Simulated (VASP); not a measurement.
# Pt3Rh (Pm-3m) in VASP: single point with PBEsol

Aim: the single point of Pt3Rh with PBEsol.

Everything below comes from runs of VASP 6.6.1. Logs are shortened: lines on timing, memory, paths and dates and some standing lists are left out, and cuts for length are marked.

## 1. The cell of the first run

The structure is cubic, space group Pm-3m (No. 221). The conventional cell has a = 3.910 Å, b = 3.910 Å, c = 3.910 Å, α = 90.00°, β = 90.00°, γ = 90.00°. Within 3.6 Å of Rh (site symmetry m-3m) lie 12 Pt at 2.76 Å. Pt (site symmetry 4/mmm) has 4 Rh at 2.76 Å and 8 Pt at 2.76 Å within 3.6 Å.

## 2. Single point, PBEsol

INCAR reads:

```
SYSTEM = Pt3Rh
ALGO = Normal
EDIFF = 1E-6
ENCUT = 520
GGA = PS
ISIF = 2
ISMEAR = 1
LASPH = .True.
LCHARG = .False.
LREAL = .False.
LWAVE = .False.
NBANDS = 30
NELM = 100
PREC = Accurate
SIGMA = 0.1
```

KPOINTS reads:

```
k-points
0
Gamma
  6 6 6
  0 0 0
```

POSCAR reads:

```
Pt3Rh
1.0
    3.9098690000      0.0000000000      0.0000000000
    0.0000000000      3.9098690000      0.0000000000
    0.0000000000      0.0000000000      3.9098690000
Rh Pt
1 3
Direct
    0.5000000000      0.5000000000      0.5000000000
    0.5000000000      0.0000000000      0.0000000000
    0.0000000000      0.5000000000      0.0000000000
    0.0000000000      0.0000000000      0.5000000000
```

Potentials or basis: VASP PAW PBE potentials, release 64 (Rh_pv, Pt).

Command:

```
$ cat potpaw_PBE.64/Rh_pv/POTCAR potpaw_PBE.64/Pt/POTCAR > POTCAR
$ mpirun -np 1 vasp_std > vasp.out
```

OUTCAR:

```text
SYSTEM = Pt3Rh
   EDIFF = 1E-6
   ENCUT = 520
   GGA = PS
   ISIF = 2
   ISMEAR = 1
   LASPH = .True.
   LREAL = .False.
   NELM = 100
   PREC = Accurate

 ion  position               nearest neighbor table
   1  0.500  0.500  0.500-   2 2.76   3 2.76   4 2.76   2 2.76   3 2.76   2 2.76   4 2.76   2 2.76
                             3 2.76   4 2.76   3 2.76   4 2.76
   2  0.500  0.000  0.000-   1 2.76   3 2.76   4 2.76   1 2.76   4 2.76   1 2.76   3 2.76   1 2.76
                             3 2.76   4 2.76   4 2.76   3 2.76
   3  0.000  0.500  0.000-   1 2.76   2 2.76   4 2.76   1 2.76   4 2.76   2 2.76   4 2.76   4 2.76
                             1 2.76   2 2.76   1 2.76   2 2.76
   4  0.000  0.000  0.500-   1 2.76   2 2.76   3 2.76   2 2.76   3 2.76   1 2.76   3 2.76   3 2.76
                             1 2.76   2 2.76   2 2.76   1 2.76

  LATTYP: Found a simple cubic cell.
 ALAT       =     3.9098690000

  Lattice vectors:

 A1 = (   3.9098690000,   0.0000000000,   0.0000000000)
 A2 = (   0.0000000000,   3.9098690000,   0.0000000000)
 A3 = (   0.0000000000,   0.0000000000,   3.9098690000)

Analysis of symmetry for initial positions (statically):
=====================================================================
 Subroutine PRICEL returns:
 Original cell was already a primitive cell.

 Routine SETGRP: Setting up the symmetry group for a
 simple cubic supercell.

 Subroutine GETGRP returns: Found 48 space group operations
 (whereof 48 operations were pure point group operations)
 out of a pool of 48 trial point group operations.

The static configuration has the point symmetry O_h .

Analysis of symmetry for dynamics (positions and initial velocities):
=====================================================================
 Subroutine PRICEL returns:
 Original cell was already a primitive cell.

 Routine SETGRP: Setting up the symmetry group for a
 simple cubic supercell.

 Subroutine GETGRP returns: Found 48 space group operations
 (whereof 48 operations were pure point group operations)
 out of a pool of 48 trial point group operations.

The dynamic configuration has the point symmetry O_h .

 Subroutine INISYM returns: Found 48 space group operations
 (whereof 48 operations are pure point group operations),
 and found     1 'primitive' translations

----------------------------------------------------------------------------------------

                                     Primitive cell

  volume of cell :      59.7705

  direct lattice vectors                    reciprocal lattice vectors
     3.909869000  0.000000000  0.000000000     0.255763045  0.000000000  0.000000000
     0.000000000  3.909869000  0.000000000     0.000000000  0.255763045  0.000000000
     0.000000000  0.000000000  3.909869000     0.000000000  0.000000000  0.255763045

  length of vectors
     3.909869000  3.909869000  3.909869000     0.255763045  0.255763045  0.255763045

  position of ions in fractional coordinates (direct lattice)
     0.500000000  0.500000000  0.500000000
     0.500000000  0.000000000  0.000000000
     0.000000000  0.500000000  0.000000000
     0.000000000  0.000000000  0.500000000

  ion indices of the primitive-cell ions
   primitive index   ion index
                 1           1
                 2           2
                 3           3
                 4           4

----------------------------------------------------------------------------------------

 KPOINTS: k-points

Automatic generation of k-mesh.
 Grid dimensions read from file:
 generate k-points for:    6    6    6

 Generating k-lattice:

  Cartesian coordinates                     Fractional coordinates (reciprocal lattice)
     0.042627174  0.000000000  0.000000000     0.166666667  0.000000000  0.000000000
     0.000000000  0.042627174  0.000000000     0.000000000  0.166666667  0.000000000
     0.000000000  0.000000000  0.042627174     0.000000000  0.000000000  0.166666667

  Length of vectors
     0.042627174  0.042627174  0.042627174

  Shift w.r.t. Gamma in fractional coordinates (k-lattice)
     0.000000000  0.000000000  0.000000000

 Subroutine IBZKPT returns following result:
 ===========================================

 Found     20 irreducible k-points:

 Following reciprocal coordinates:
            Coordinates               Weight
  0.000000  0.000000  0.000000      1.000000
  0.166667  0.000000  0.000000      6.000000
  0.333333  0.000000  0.000000      6.000000
  0.500000  0.000000  0.000000      3.000000
  0.166667  0.166667  0.000000     12.000000
  0.333333  0.166667  0.000000     24.000000
[... 12 lines left out ...]
  0.500000  0.500000  0.333333      6.000000
  0.500000  0.500000  0.500000      1.000000
   k-points           NKPTS =     20   k-points in BZ     NKDIM =     20   number of bands    NBANDS=     30
   number of dos      NEDOS =    301   number of ions     NIONS =      4
   total plane-waves  NPLWV =  27000
   dimension x,y,z NGX =    30 NGY =   30 NGZ =   30
   dimension x,y,z NGXF=    60 NGYF=   60 NGZF=   60
   ions per type =               1   3
   NGX,Y,Z   is equivalent  to a cutoff of  12.76, 12.76, 12.76 a.u.
   NGXF,Y,Z  is equivalent  to a cutoff of  25.51, 25.51, 25.51 a.u.
 SYSTEM =  Pt3Rh
   PREC   = accura    normal or accurate (medium, high low for compatibility)
   ISTART =      0    job   : 0-new  1-cont  2-samecut
   ICHARG =      2    charge: 1-file 2-atom 10-const
   ISPIN  =      1    spin polarized calculation?
   LNONCOLLINEAR =      F non collinear calculations
   LSORBIT =      F    spin-orbit coupling
   LASPH  =      T    aspherical Exc in radial PAW
   ENCUT  =  520.0 eV  38.22 Ry    6.18 a.u.   7.27  7.27  7.27*2*pi/ulx,y,z
   NELM   =    100;   NELMIN=  2; NELMDL= -5     # of ELM steps
   EDIFF  = 0.1E-05   stopping-criterion for ELM
   LREAL  =      F    real-space projection
   EDIFFG = 0.1E-04   stopping-criterion for IOM
   NSW    =      0    number of steps for IOM
   IBRION =     -1    ionic relax: 0-MD 1-quasi-New 2-CG
   NFREE  =      0    steps in history (QN), initial steepest desc. (CG)
   ISIF   =      2    stress and relaxation
   ISYM   =      2    0-nonsym 1-usesym 2-fastsym
   POTIM  = 0.5000    time-step for ionic-motion
   TEBEG  =    0.0;   TEEND  =   0.0 temperature during run
   PSTRESS=    0.0 pullay stress
   NELECT =      45.0000    total number of electrons
   NUPDOWN=      -1.0000    fix difference up-down
   EMIN   =  10.00;   EMAX   =-10.00  energy-range for DOS
   EFERMI =   0.00;   METHOD = LEGACY
   ISMEAR =     1;   SIGMA  =   0.10  broadening in eV -4-tet -1-fermi 0-gaus
   EFERMI_NEDOS =   21; number of points for ismear=-14 and -15
   IALGO  =     38    algorithm
   IMIX   =      4    mixing-type and parameters
     AMIX     =   0.40;   BMIX     =  1.00
     AMIX_MAG =   1.60;   BMIX_MAG =  1.00
  volume/ion in A,a.u.               =      14.94       100.84
  Fermi-wavevector in a.u.,A,eV,Ry     =   1.489304  2.814377 30.178096  2.218027
  Thomas-Fermi vector in A             =   2.602230
   LORBIT       =      0    0 simple, 1 ext, 2 COOP (PROOUT), +10 PAW based schemes
   GGA     = PS    functional components
   LHFCALC =     F    Hartree Fock is set to
   AEXX    =    0.0000 exact exchange contribution
   IVDW    =     0    specifies the selected vdW correction
   LEPSILON=     F    determine dielectric tensor
   LRPA    =     F    only Hartree local field effects (RPA)
 non-spin polarized calculation
 Methfessel and Paxton  Order N= 1 SIGMA  =   0.10
  energy-cutoff  :      520.00
  volume of cell :       59.77
 maximum number of plane-waves:      1640
 NGX is ok and might be reduce to    30
   NGX = 15   NGY = 15   NGZ = 15

 number of electron      45.0000005 magnetization

 Free energy of the ion-electron system (eV)
  ---------------------------------------------------
  ext. energy  EPLUGINS =         0.00000000
  ---------------------------------------------------
  free energy    TOTEN  =       -29.04316258 eV

  energy without entropy =      -29.03673153  energy(sigma->0) =      -29.04101890

 E-fermi :  11.0682     XC(G=0): -13.6856

 val. band max:       11.0678561732   @ k =   0.3333   0.1667   0.0000
 cond. band min:      11.0743889516   @ k =   0.5000   0.5000   0.5000
 fundamental gap:      0.0065327784
 Fermi energy:        11.0681988875

 k-point     1 :       0.0000    0.0000    0.0000
  band No.  band energies     occupation
      1     -35.3312      2.00000
      2     -35.3312      2.00000
      3     -35.3312      2.00000
      4       1.2487      2.00000
      5       4.0720      2.00000
      6       4.2859      2.00000
[... 22 lines left out ...]
     29      19.8518      0.00000
     30      22.1735      0.00000

 k-point     2 :       0.1667    0.0000    0.0000
  band No.  band energies     occupation
      1     -35.3331      2.00000
      2     -35.3315      2.00000
      3     -35.3315      2.00000
      4       1.6127      2.00000
      5       4.2904      2.00000
      6       4.4538      2.00000
[... 22 lines left out ...]
     29      20.3905      0.00000
     30      22.3861      0.00000

 k-point     3 :       0.3333    0.0000    0.0000
  band No.  band energies     occupation
      1     -35.3370      2.00000
      2     -35.3321      2.00000
      3     -35.3321      2.00000
      4       2.6107      2.00000
      5       4.5991      2.00000
      6       4.9636      2.00000
[... 22 lines left out ...]
     29      19.8921      0.00000
     30      21.3083      0.00000

 k-point     4 :       0.5000    0.0000    0.0000
  band No.  band energies     occupation
      1     -35.3389      2.00000
      2     -35.3324      2.00000
      3     -35.3324      2.00000
      4       3.5643      2.00000
      5       4.4058      2.00000
      6       5.3419      2.00000
[... 484 lines left out ...]
     29      17.4800      0.00000
     30      19.3252      0.00000

 k-point    19 :       0.5000    0.5000    0.3333
  band No.  band energies     occupation
      1     -35.3353      2.00000
      2     -35.3353      2.00000
      3     -35.3345      2.00000
      4       4.1026      2.00000
      5       4.1026      2.00000
      6       4.1225      2.00000
[... 22 lines left out ...]
     29      17.5934      0.00000
     30      17.5934      0.00000

 k-point    20 :       0.5000    0.5000    0.5000
  band No.  band energies     occupation
      1     -35.3348      2.00000
      2     -35.3348      2.00000
      3     -35.3348      2.00000
      4       3.8863      2.00000
      5       3.8863      2.00000
      6       3.8863      2.00000
[... 22 lines left out ...]
     29      16.8051      0.00000
     30      16.8051      0.00000

------------------------ aborting loop because EDIFF is reached ----------------------------------------

  FORCE on cell =-STRESS in cart. coord.  units (eV):
  Direction    XX          YY          ZZ          XY          YZ          ZX
  --------------------------------------------------------------------------------------
  -------------------------------------------------------------------------------------
  Total       -2.1511775     -2.1511775     -2.1511775      0.0000000      0.0000000     -0.0000000
  in kB      -57.6633951    -57.6633951    -57.6633951      0.0000000      0.0000000     -0.0000000
  external PRESSURE =     -57.6633951 kB  Pullay stress =       0.0000000 kB

 VOLUME and BASIS-vectors are now :
 -----------------------------------------------------------------------------
  energy-cutoff  :      520.00
  volume of cell :       59.77
      direct lattice vectors                 reciprocal lattice vectors
     3.909869000  0.000000000  0.000000000     0.255763045  0.000000000  0.000000000
     0.000000000  3.909869000  0.000000000     0.000000000  0.255763045  0.000000000
     0.000000000  0.000000000  3.909869000     0.000000000  0.000000000  0.255763045

 POSITION                                       TOTAL-FORCE (eV/Angst)
 -----------------------------------------------------------------------------------
      1.95493      1.95493      1.95493         0.000000      0.000000      0.000000
      1.95493      0.00000      0.00000         0.000000      0.000000      0.000000
      0.00000      1.95493      0.00000         0.000000      0.000000      0.000000
      0.00000      0.00000      1.95493         0.000000      0.000000      0.000000
 -----------------------------------------------------------------------------------
    total drift:                                0.000000      0.000000      0.000000

  FREE ENERGIE OF THE ION-ELECTRON SYSTEM (eV)
  ---------------------------------------------------
  free  energy   TOTEN  =       -29.0431625807 eV

  energy  without entropy=      -29.0367315283  energy(sigma->0) =      -29.04101890
```

Run time: 30 s. Hardware: 1 thread of Intel Xeon 6975P-C, shared host; peak memory 0.19 GiB.

Results:

```
Free energy : -29.0432 eV
Pressure    : -5.8 GPa
```

Caveat: the PAW data sets were made with another functional, which shifts forces and pressure a little; spin-orbit coupling is left out, which moves the levels of the heavy elements.
